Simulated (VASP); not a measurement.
# Si (P6_3/mmc) in VASP: single point with PBEsol

Aim: the single point of Si with PBEsol.

Everything below comes from runs of VASP 6.6.1. Logs are shortened: lines on timing, memory, paths and dates and some standing lists are left out, and cuts for length are marked.

**1. The cell of the first run**

The structure is hexagonal, space group P6_3/mmc (No. 194). Conventional cell: a = 2.666 Å, b = 2.666 Å, c = 4.506 Å, α = 90.00°, β = 90.00°, γ = 120.00°. Si (site symmetry -6m2) has 12 Si at 2.67 to 2.73 Å within 3.5 Å.

**2. Single point, PBEsol**

The input, INCAR:

```
SYSTEM = Si
  ALGO = Normal
  EDIFF = 1E-6
  ENCUT = 500
  GGA = PS
  GGA_COMPAT = .False.
  ISIF = 2
  ISMEAR = 0
  LASPH = .True.
  LCHARG = .False.
  LREAL = .False.
  LWAVE = .False.
  NBANDS = 11
  NELM = 120
  PREC = Accurate
  SIGMA = 0.1
```

The input, KPOINTS:

```
k-points
0
Gamma
  9 9 4
  0 0 0
```

The input, POSCAR:

```
Si
1.0
    2.6655775094      0.0000000000      0.0000000000
   -1.3327887547      2.3084578389      0.0000000000
    0.0000000000      0.0000000000      4.5062692700
Si
2
Direct
    0.3333333300      0.6666666700      0.2500000000
    0.6666666700      0.3333333300      0.7500000000
```

Potentials or basis: VASP PAW PBE potentials, release 64 (Si).

Run with:

```bash
$ cat potpaw_PBE.64/Si/POTCAR > POTCAR
$ mpirun -np 1 vasp_std > vasp.out
```

OUTCAR:

```text
SYSTEM = Si
   EDIFF = 1E-6
   ENCUT = 500
   GGA = PS
   ISIF = 2
   ISMEAR = 0
   LASPH = .True.
   LREAL = .False.
   NELM = 120
   PREC = Accurate

 ion  position               nearest neighbor table
   1  0.333  0.667  0.250-   2 2.73   2 2.73   2 2.73   2 2.73   2 2.73   2 2.73
   2  0.667  0.333  0.750-   1 2.73   1 2.73   1 2.73   1 2.73   1 2.73   1 2.73

  LATTYP: Found a hexagonal cell.
 ALAT       =     2.6655775094
 C/A-ratio  =     1.6905414508

  Lattice vectors:

 A1 = (   2.6655775094,   0.0000000000,   0.0000000000)
 A2 = (  -1.3327887547,   2.3084578389,   0.0000000000)
 A3 = (   0.0000000000,   0.0000000000,   4.5062692700)

Analysis of symmetry for initial positions (statically):
=====================================================================
 Subroutine PRICEL returns:
 Original cell was already a primitive cell.

 Routine SETGRP: Setting up the symmetry group for a
 hexagonal supercell.

 Subroutine GETGRP returns: Found 24 space group operations
 (whereof 12 operations were pure point group operations)
 out of a pool of 24 trial point group operations.

The static configuration has the point symmetry D_3d.
 The point group associated with its full space group is D_6h.

Analysis of symmetry for dynamics (positions and initial velocities):
=====================================================================
 Subroutine PRICEL returns:
 Original cell was already a primitive cell.

 Routine SETGRP: Setting up the symmetry group for a
 hexagonal supercell.

 Subroutine GETGRP returns: Found 24 space group operations
 (whereof 12 operations were pure point group operations)
 out of a pool of 24 trial point group operations.

The dynamic configuration has the point symmetry D_3d.
 The point group associated with its full space group is D_6h.

 Subroutine INISYM returns: Found 24 space group operations
 (whereof 12 operations are pure point group operations),
 and found     1 'primitive' translations

----------------------------------------------------------------------------------------

                                     Primitive cell

  volume of cell :      27.7288

  direct lattice vectors                    reciprocal lattice vectors
     2.665577509  0.000000000  0.000000000     0.375153225  0.216594816  0.000000000
    -1.332788755  2.308457839  0.000000000     0.000000000  0.433189631  0.000000000
     0.000000000  0.000000000  4.506269270     0.000000000  0.000000000  0.221913059

  length of vectors
     2.665577509  2.665577509  4.506269270     0.433189631  0.433189631  0.221913059

  position of ions in fractional coordinates (direct lattice)
[... 84 lines left out ...]
   NFREE  =      0    steps in history (QN), initial steepest desc. (CG)
   ISIF   =      2    stress and relaxation
   ISYM   =      2    0-nonsym 1-usesym 2-fastsym
   POTIM  = 0.5000    time-step for ionic-motion
   TEBEG  =    0.0;   TEEND  =   0.0 temperature during run
   PSTRESS=    0.0 pullay stress
   NELECT =       8.0000    total number of electrons
   NUPDOWN=      -1.0000    fix difference up-down
   EMIN   =  10.00;   EMAX   =-10.00  energy-range for DOS
   EFERMI =   0.00;   METHOD = LEGACY
   ISMEAR =     0;   SIGMA  =   0.10  broadening in eV -4-tet -1-fermi 0-gaus
   EFERMI_NEDOS =   21; number of points for ismear=-14 and -15
   IALGO  =     38    algorithm
   IMIX   =      4    mixing-type and parameters
     AMIX     =   0.40;   BMIX     =  1.00
     AMIX_MAG =   1.60;   BMIX_MAG =  1.00
  volume/ion in A,a.u.               =      13.86        93.56
  Fermi-wavevector in a.u.,A,eV,Ry     =   1.081753  2.044216 15.921389  1.170189
  Thomas-Fermi vector in A             =   2.217777
   LORBIT       =      0    0 simple, 1 ext, 2 COOP (PROOUT), +10 PAW based schemes
   GGA     = PS    functional components
   LHFCALC =     F    Hartree Fock is set to
   AEXX    =    0.0000 exact exchange contribution
   IVDW    =     0    specifies the selected vdW correction
   LEPSILON=     F    determine dielectric tensor
   LRPA    =     F    only Hartree local field effects (RPA)
 non-spin polarized calculation
 Gauss-broadening in eV      SIGMA  =   0.10
  energy-cutoff  :      500.00
  volume of cell :       27.73
 maximum number of plane-waves:       726
 NGX is ok and might be reduce to    20
   NGX =  9   NGY =  9   NGZ = 17

 number of electron       8.0000001 magnetization

 Free energy of the ion-electron system (eV)
  ---------------------------------------------------
  ext. energy  EPLUGINS =         0.00000000
  ---------------------------------------------------
  free energy    TOTEN  =       -10.83636656 eV

  energy without entropy =      -10.83554835  energy(sigma->0) =      -10.83595746

 E-fermi :  10.8418     XC(G=0): -11.4179

 val. band max:       10.7772783179   @ k =   0.4444   0.1111   0.0000
 cond. band min:      11.0303265217   @ k =   0.3333   0.1111   0.2500
 fundamental gap:      0.2530482038
 Fermi energy:        10.8417856347

 k-point     1 :       0.0000    0.0000    0.0000
  band No.  band energies     occupation
      1      -4.1636      2.00000
      2       2.4682      2.00000
      3       3.3009      2.00000
      4      19.7488      0.00000
      5      19.7488      0.00000
      6      21.0171      0.00000
      7      21.0171      0.00000
      8      21.5765      0.00000
      9      21.7609      0.00000
     10      24.1682      0.00000
     11      24.9199      0.00000
[... 309 lines left out ...]
 k-point    24 :       0.3333    0.3333    0.2500
  band No.  band energies     occupation
      1       4.9072      2.00000
      2       4.9072      2.00000
      3       5.7047      2.00000
      4       8.3689      2.00000
      5       8.3689      2.00000
      6       8.9176      2.00000
      7      14.8643      0.00000
      8      14.8643      0.00000
      9      16.5546      0.00000
     10      24.6108      0.00000
     11      24.6108      0.00000

 [... further k-points ...]
[... 5 lines left out ...]
  --------------------------------------------------------------------------------------
  -------------------------------------------------------------------------------------
  Total        0.6062560      0.6062560     -0.8543665     -0.0000000      0.0000000      0.0000000
  in kB       35.0296845     35.0296845    -49.3655950     -0.0000000      0.0000000      0.0000000
  external PRESSURE =       6.8979247 kB  Pullay stress =       0.0000000 kB

 VOLUME and BASIS-vectors are now :
 -----------------------------------------------------------------------------
  energy-cutoff  :      500.00
  volume of cell :       27.73
      direct lattice vectors                 reciprocal lattice vectors
     2.665577509  0.000000000  0.000000000     0.375153225  0.216594816  0.000000000
    -1.332788755  2.308457839  0.000000000     0.000000000  0.433189631  0.000000000
     0.000000000  0.000000000  4.506269270     0.000000000  0.000000000  0.221913059

 POSITION                                       TOTAL-FORCE (eV/Angst)
 -----------------------------------------------------------------------------------
     -0.00000      1.53897      1.12657         0.000000     -0.000000      0.000000
      1.33279      0.76949      3.37970        -0.000000      0.000000      0.000000
 -----------------------------------------------------------------------------------
    total drift:                               -0.000000      0.000000     -0.000000

  FREE ENERGIE OF THE ION-ELECTRON SYSTEM (eV)
  ---------------------------------------------------
  free  energy   TOTEN  =       -10.8363665615 eV

  energy  without entropy=      -10.8355483502  energy(sigma->0) =      -10.83595746
```

OSZICAR:

```text
N       E                     dE             d eps       ncg     rms          rms(c)
DAV:   1     0.517457228158E+01    0.51746E+01   -0.35228E+03   792   0.603E+02
DAV:   2    -0.104520612825E+02   -0.15627E+02   -0.14928E+02  1032   0.832E+01
DAV:   3    -0.108874722120E+02   -0.43541E+00   -0.43420E+00  1019   0.113E+01
DAV:   4    -0.108890199422E+02   -0.15477E-02   -0.15476E-02   973   0.876E-01
DAV:   5    -0.108890253654E+02   -0.54232E-05   -0.54237E-05  1020   0.472E-02    0.424E+00
DAV:   6    -0.108551966215E+02    0.33829E-01   -0.95523E-03   912   0.449E-01    0.234E+00
DAV:   7    -0.108365120500E+02    0.18685E-01   -0.17528E-02   882   0.607E-01    0.150E-01
DAV:   8    -0.108363669927E+02    0.14506E-03   -0.19309E-04  1108   0.931E-02    0.210E-02
DAV:   9    -0.108363665615E+02    0.43121E-06   -0.20933E-06   943   0.853E-03
   1 F= -.10836367E+02 E0= -.10835957E+02  d E =-.818211E-03
```

stdout:

```text
POSCAR found type information on POSCAR Si
 POSCAR found :  1 types and       2 ions
 scaLAPACK will be used
 -----------------------------------------------------------------------------
|                                                                             |
|                                                                             |
|     You enforced a specific xc type in the INCAR file but a different       |
|     I HOPE YOU KNOW WHAT YOU ARE DOING!                                     |
|                                                                             |
 -----------------------------------------------------------------------------

 LDA part: xc-table for (Slater+PW92), standard interpolation
 POSCAR, INCAR and KPOINTS ok, starting setup
 FFT: planning ... GRIDC
 FFT: planning ... GRID_SOFT
 FFT: planning ... GRID
 WAVECAR not read
 entering main loop
```

It took 5.8 s on 1 thread of Intel Xeon 6975P-C (Granite Rapids), shared host; peak memory 0.13 GiB.

What came out:

```
Free energy            : -10.8364 eV
Pressure               : 0.7 GPa
Band gap on the k mesh : zero (band 4 reaches 19.75 eV, above the bottom of band 5 at 6.94 eV)
```

Stress tensor (GPa, compression positive):
```
 3.50  0.00  0.00
 0.00  3.50  0.00
 0.00  0.00 -4.94
```

Levels at points of the mesh, in eV from the Fermi level:
| k point | band 1 | band 2 | band 3 | band 4 | band 5 | band 6 | band 7 | band 8 |
| --- | --- | --- | --- | --- | --- | --- | --- | --- |
| (0.00, 0.00, 0.00) | -15.01 | -8.37 | -7.54 | 8.91 | 8.91 | 10.18 | 10.18 | 10.73 |
| (0.00, 0.00, 0.50) | -13.23 | -13.23 | 0.49 | 0.49 | 10.28 | 10.28 | 10.28 | 10.28 |

Caveat: the PAW data sets were made with another functional, which shifts forces and pressure a little.
